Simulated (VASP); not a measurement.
# A few sheets of TaSe2 in VASP, part 3 of 3

Wanted: how a few sheets of TaSe2 relaxes, and what it costs to take an electron out.

VASP 6.6.1; PBEsol; plane waves and PAW (Se, Ta).

So far. Step 2 (Relaxing the slab): The run ended after 3 ionic steps, 0.097 eV below its first step, once the forces on the free atoms met EDIFFG = -0.03. Step 3 (Vacuum level and density of states): The vacuum level lies 4.82 eV above the Fermi level at the upper face; both faces agree, as the slab has next to no dipole.

## 4. Tunnelling image, filled states within 1 eV

A partial density over this window, at constant height above the top atom, is the Tersoff-Hamann picture of a tunnelling image.

INCAR reads:

```
SYSTEM = TaSe2
PREC = Normal
ENCUT = 300
EDIFF = 1E-05
NELM = 120
ISMEAR = 0
SIGMA = 0.05
LREAL = .FALSE.
ALGO = Fast
GGA = PS
NBANDS = 34
LWAVE = .FALSE.
LCHARG = .FALSE.
ISTART = 1
LPARD = .TRUE.
NBMOD = -3
EINT = -1 0
LSEPB = .FALSE.
LSEPK = .FALSE.
```

POSCAR reads:

```
TaSe2
1.0
    3.4370000000      0.0000000000      0.0000000000
   -1.7185000000      2.9765293130      0.0000000000
    0.0000000000      0.0000000000     24.6050000000
Se Ta
4 2
Direct
    0.0000000000      0.0000000000      0.6975191052
    0.6666666670      0.3333333330      0.5626947233
    0.3333333330      0.6666666670      0.4373052767
    0.0000000000      0.0000000000      0.3024808948
    0.3333333330      0.6666666670      0.6301130861
    0.6666666670      0.3333333330      0.3698869139
```

KPOINTS reads:

```
Automatic mesh
0
Gamma
9 9 1
0 0 0
```

Potentials, in the order of the species: Se and Ta (PBE family, release 64).

The WAVECAR or CHGCAR of an earlier step is read.

Started as:

```
$ mpirun -np 2 vasp_std
```

The program printed:

```text
[banner, memory and clock lines left out]
running    2 mpi-ranks, on    1 nodes
 distrk:  each k-point on    2 cores,    1 groups
 distr:  one band on    1 cores,    2 groups

 POSCAR found type information on POSCAR SeTa
 POSCAR found :  2 types and       6 ions
|                                                                             |
|               ----> ADVICE to this user running VASP <----                  |
|                                                                             |
|     You enforced a specific xc type in the INCAR file but a different       |
|     [... a line on the potential file left out ...]
|     I HOPE YOU KNOW WHAT YOU ARE DOING!                                     |
|                                                                             |

 LDA part: xc-table for (Slater+PW92), standard interpolation
 found WAVECAR, reading the header
 POSCAR, INCAR and KPOINTS ok, starting setup
 FFT: planning ... GRIDC
 FFT: planning ... GRID_SOFT
 FFT: planning ... GRID
 reading WAVECAR
 the WAVECAR file was read successfully
Calculating partial charge density.
NDMOD =  -3
Energy range w.r.t. Fermi energy from INCAR:   -1.000   0.000
Efermi =    0.089
No KPOINTS given: use all of them.

*****************************************************
* Parameters from pardens
*****************************************************

NBMOD is set to  -3
Selected energy range (EINT)   -0.9113   0.0887
Selected all k-points to calculate charge density.
k-point no.    1; bands inside the range    1
  13
k-point no.    2; bands inside the range    2
  15  16
k-point no.    3; bands inside the range    2
  17  18
k-point no.    4; bands inside the range    2
  17  18
k-point no.    5; bands inside the range    1
  18
k-point no.    6; bands inside the range    0

k-point no.    7; bands inside the range    1
  17
k-point no.    8; bands inside the range    2
  17  18
k-point no.    9; bands inside the range    2
  17  18
k-point no.   10; bands inside the range    0

k-point no.   11; bands inside the range    0

k-point no.   12; bands inside the range    0

Finished calculating partial charge density.
VASP will stop now.
```

Wall time 1.8 s (2 MPI ranks of Intel Xeon 6975P-C (Granite Rapids), shared host).

Parts of OUTCAR (step 4):

```text
The static configuration has the point symmetry D_3d.

 Found     12 irreducible k-points:

   NELECT =      34.0000    total number of electrons

[... 8 parts as in an earlier step ...]
```

Local density of states in the window along a and b. Constant height, 2.5 Å above the top atom.

Ten even steps from '_' (0.50 × 1e-4 e/Å³) to '@' (2.90 × 1e-4 e/Å³), each cell a mean:
```
@@@@@@%%%%##**++====--::::::........::::----==++****##%%%%@@@@@@
@@@@%%%%##**++====--::::............::::----==++**####%%%%@@@@@@
%%%%##****++==----::........__......::::----==++**####%%%%%%%%%%
####**++++==--::::....__________....::::--====++****####%%%%%%##
**++++==----::......____________....::::----==++++****########**
++====--::::....________________....::::----==++++++**********++
==----::::....__________________....::::----======++++++++++++==
--::::......____________________....::::::----================--
::::......____________________......::::::--------====--------::
::........__________________........::::::::--------------::::::
............__________............::::::::::::------::::::::::::
::............................::::::::::::::::::::::::::::::::::
::::::::::::::::::::::::::::::::::::::::::::::::::::::::::::::::
--------------------------::::::::::::::::::::::::::::::::::::::
--==================----------::::::::::::::::::::::::::--------
==++++++++++++++++========------::::::::::::::::::::------======
****************++++++====------::::::::::::::::------======++++
##############****++++====------::::::::::::::------====++++****
%%%%%%%%%%%%####****++====----::::::::::::::----====++++****####
@@@@@@@@%%%%####**++++====----::::::::::::------==++++**####%%%%
@@@@@@@@@@%%####**++====----::::::::::::::----==++++**##%%%%@@@@
@@@@@@@@%%%%##**++++==----::::::..::::::::--====++**####%%@@@@@@
```
Columns: along a (fractional) from 0 to 0.969; rows upwards: along b (fractional) from 0 to 0.969.

Partial charge density in the ca plane at fractional y = 0.333, with atoms of Se and Ta within 0.2 Å of it. It is the smooth field of the valence electrons, not physical close to the nuclei.

Ten even steps from '0' (-0.02 Å⁻³) to '9' (0.12 Å⁻³), each cell a mean:
```
11111111111111111111233465332211111223322233
11111111111111111111246676653211112332221122
11111111111111111111359877973211112320111122
11111111111111111111258777863211112331121122
11111111111111111111234576532211112233321222
11111111111111111112223344322211111122222333
11111111111111111122222222222221111111224532
11111111111111111122222222222221111111234531
11111111111111111112222233222221111112223432
```
Columns run along c (16.0 Å, from fractional 0.01 to 0.66 of the cell), rows up along a (3.4 Å). Atoms in or near the plane, at fractional coordinates: Se at (0.56, 0.67), Ta at (0.37, 0.67).

Shared out to the nearest atoms, the partial charge density (by size) has 57 % on Ta; its largest share on one atom is 28 % (Ta6), and it takes 5 of the 6 atoms to pass 80 %.

Between its 5th and 95th percentile the partial density varies by a factor of 4.1, which sets the contrast of the image.

## 5. Tunnelling image, empty states within 1 eV

A partial density over this window, at constant height above the top atom, is the Tersoff-Hamann picture of a tunnelling image.

INCAR: that of step 4 with these lines changed.

```diff
@@ -16,3 +16,3 @@
 NBMOD = -3
-EINT = -1 0
+EINT = 0 1
 LSEPB = .FALSE.
```

POSCAR is that of step 4.

KPOINTS is that of step 4.

The WAVECAR or CHGCAR of an earlier step is read.

Started as:

```
$ mpirun -np 2 vasp_std
```

The program printed:

```text
 LDA part: xc-table for (Slater+PW92), standard interpolation
 found WAVECAR, reading the header
 POSCAR, INCAR and KPOINTS ok, starting setup
 FFT: planning ... GRIDC
 FFT: planning ... GRID_SOFT
 FFT: planning ... GRID
 reading WAVECAR
 the WAVECAR file was read successfully
Calculating partial charge density.
NDMOD =  -3
Energy range w.r.t. Fermi energy from INCAR:    0.000   1.000
Efermi =    0.089
No KPOINTS given: use all of them.

NBMOD is set to  -3
Selected energy range (EINT)    0.0887   1.0887
Selected all k-points to calculate charge density.
k-point no.    1; bands inside the range    9
  14  15  16  17  18  19  20  21  22
k-point no.    2; bands inside the range    3
  17  18  19
k-point no.    3; bands inside the range    0

k-point no.    4; bands inside the range    0

k-point no.    5; bands inside the range    0

k-point no.    6; bands inside the range    3
  17  18  19
k-point no.    7; bands inside the range    1
  18
k-point no.    8; bands inside the range    0

k-point no.    9; bands inside the range    0

k-point no.   10; bands inside the range    3
  17  18  19
k-point no.   11; bands inside the range    2
  17  18
k-point no.   12; bands inside the range    0

[... 4 parts as in an earlier step ...]
```

The job ended after 1.6 s (2 MPI ranks; 2.1 s of CPU time).

OUTCAR, selected parts (step 5):

```text
   NELECT =      34.0000    total number of electrons

[... 8 parts as in an earlier step ...]

[... 2 further parts left out ...]
```

Local density of states in the window along a and b. Constant height, 2.5 Å above the top atom.

Values in units of 1e-4 e/Å³, 12 rows by 16 columns, each cell a mean:
```
4.7 4.5 4.0 3.5 3.0 2.6 2.3 2.1 2.2 2.4 2.8 3.2 3.8 4.2 4.6 4.8
4.3 3.9 3.5 3.0 2.5 2.2 2.0 2.0 2.1 2.4 2.8 3.3 3.8 4.2 4.4 4.5
3.6 3.2 2.8 2.4 2.1 1.8 1.8 1.8 2.1 2.4 2.8 3.3 3.6 3.9 4.0 3.9
2.9 2.6 2.3 2.0 1.8 1.7 1.7 1.8 2.1 2.4 2.7 3.1 3.3 3.4 3.4 3.2
2.5 2.2 2.0 1.8 1.7 1.7 1.8 1.9 2.1 2.4 2.6 2.8 2.9 3.0 2.9 2.7
2.2 2.1 2.0 1.9 1.9 1.9 2.0 2.1 2.2 2.4 2.5 2.6 2.6 2.6 2.5 2.4
2.3 2.3 2.3 2.3 2.3 2.3 2.3 2.3 2.4 2.4 2.4 2.4 2.4 2.4 2.4 2.4
2.7 2.8 2.8 2.8 2.8 2.7 2.6 2.5 2.4 2.4 2.4 2.4 2.4 2.4 2.5 2.6
3.3 3.4 3.5 3.4 3.3 3.1 2.9 2.7 2.5 2.4 2.4 2.4 2.5 2.7 2.9 3.1
4.0 4.1 4.1 3.9 3.6 3.3 3.0 2.7 2.5 2.4 2.4 2.6 2.8 3.1 3.4 3.8
4.6 4.6 4.4 4.1 3.7 3.2 2.9 2.6 2.4 2.4 2.5 2.8 3.2 3.6 4.0 4.4
4.8 4.7 4.4 4.0 3.5 3.0 2.6 2.4 2.3 2.4 2.6 3.0 3.5 4.0 4.5 4.7
```
Columns: along a (fractional) from 0 to 0.969; rows upwards: along b (fractional) from 0 to 0.969.

Partial charge density in the ca plane at fractional y = 0.333, with atoms of Se and Ta within 0.2 Å of it. It is the smooth field of the valence electrons, not physical close to the nuclei.

Ten even steps from '0' (-0.02 Å⁻³) to '9' (0.16 Å⁻³), each cell a mean:
```
00000000000000011111122464321111111122211222
00000000000000001111235576542111111222211111
00000000000000000011259877962111112210111111
00000000000000000011247776852111111220111111
00000000000000011111123575432111111222211122
00000000000000011111112343211111111111112232
00000000000000111111111222111111111111123432
00000000000000111111111122111111111111123531
00000000000000111111111232211111111111112332
```
Columns run along c (16.0 Å, from fractional 0.01 to 0.66 of the cell), rows up along a (3.4 Å). Atoms in or near the plane, at fractional coordinates: Se at (0.56, 0.67), Ta at (0.37, 0.67).

Shared out to the nearest atoms, the partial charge density (by size) has 61 % on Ta; its largest share on one atom is 31 % (Ta6), and it takes 4 of the 6 atoms to pass 80 %.

Between its 5th and 95th percentile the partial density varies by a factor of 2.5, which sets the contrast of the image.

## 6. Derived quantities

This step: slab, PBEsol; plane waves and PAW (VASP 6.6.1).

Derived from the runs above.

## 7. Slab, bad settings

This step: PBEsol; plane waves and PAW (Se, Ta) (VASP 6.6.1).

As a lesson, the run is repeated with a fault in its input.

INCAR reads:

```
SYSTEM = TaSe2
PREC = Normal
ENCUT = 300
EDIFF = 1E-06
NELM = 92
ISMEAR = 0
SIGMA = 0.05
LREAL = .FALSE.
ALGO = Damped
GGA = PS
NBANDS = 23
LORBIT = 11
LWAVE = .FALSE.
LCHARG = .FALSE.
KPAR = 2
IDIPOL = 3
LDIPOL = .TRUE.
DIPOL = 0.5 0.5 0.5
LVHAR = .TRUE.
LVACPOTAV = .TRUE.
TIME = 2
```

POSCAR is that of step 5.

KPOINTS is that of step 5.

Started as:

```
$ mpirun -np 2 vasp_std
```

The program printed:

```text
[banner, memory and clock lines left out]
running    2 mpi-ranks, on    1 nodes
[...]
[... a notice as in an earlier step ...]

 LDA part: xc-table for (Slater+PW92), standard interpolation
 POSCAR, INCAR and KPOINTS ok, starting setup
[...]
entering main loop
       N       E                     dE             d eps       ncg     rms           ort
DAV:   1     0.284282533396E+03    0.28428E+03   -0.87620E+03   276   0.773E+02
DAV:   2     0.364130960864E+02   -0.24787E+03   -0.22671E+03   276   0.222E+02
DAV:   3    -0.264034753906E+02   -0.62817E+02   -0.59888E+02   276   0.116E+02
DAV:   4    -0.414864475213E+02   -0.15083E+02   -0.14192E+02   276   0.574E+01
[...]
DMP:  29     0.693730280345E+04   -0.66810E+03   -0.26156E+06   276   0.131E+06  -0.134E+05
DMP:  30     0.716711715173E+04    0.22981E+03   -0.25176E+06   276   0.126E+06  -0.138E+05
DMP:  31     0.662993383479E+04   -0.53718E+03   -0.20671E+06   276   0.103E+06  -0.131E+05
|                                                                             |
|     EEEEEEE  RRRRRR   RRRRRR   OOOOOOO  RRRRRR      ###     ###     ###     |
|     E        R     R  R     R  O     O  R     R     ###     ###     ###     |
|     E        R     R  R     R  O     O  R     R     ###     ###     ###     |
|     EEEEE    RRRRRR   RRRRRR   O     O  RRRRRR       #       #       #      |
|     E        R   R    R   R    O     O  R   R                               |
|     E        R    R   R    R   O     O  R    R      ###     ###     ###     |
|     EEEEEEE  R     R  R     R  OOOOOOO  R     R     ###     ###     ###     |
|                                                                             |
|     ERROR in diagonalization PDSYEVX/ PZHEEVX: IFAIL= 8                     |
|                                                                             |
|       ---->  I REFUSE TO CONTINUE WITH THIS SICK JOB ... BYE!!! <----       |
|                                                                             |

1
1
```

Run time: 18 s. Hardware: 2 MPI ranks.

The run ended with an error.

VASP's message: “ERROR in diagonalization PDSYEVX/ PZHEEVX: IFAIL= 8”. No number of this run is used.

The fault in the input: damping step far too long (ALGO = "Damped" and TIME = 2.0). Lower TIME to 0.4 or under.

## 8. What came out

```json
{
  "work function of the slab": "4.82 eV"
}
```

In words: The work function is 4.82 eV at both faces. The crystal is layered and no dispersion term is used, so the spacing and binding between its layers, and what hangs on them, are unreliable. The atom that ends on top (Se) moved outwards by 0.06 Å, counted from the mean of all atoms. Spin-orbit coupling is left out, which matters for the heavy elements here. The cell in the plane was kept as given and was not relaxed here.

[Lines on the potential files, build, host, timing and source positions are cut from VASP's logs without a mark.]

[Logs are printed without paths, hosts, clocks, repeated set-up lines and the standing remarks that a program may print on its own settings, such as how far it seeks lower states.]

[Hosts, paths, dates, database ids (printed as entryN), source tags and the programs' standing remarks are cut or masked in the printed files.]

[In band tables of VASP the shares of atoms and orbitals are scaled to a sum of 1 inside the atoms' spheres.]

[Runs that stopped without an error message from VASP are left out.]
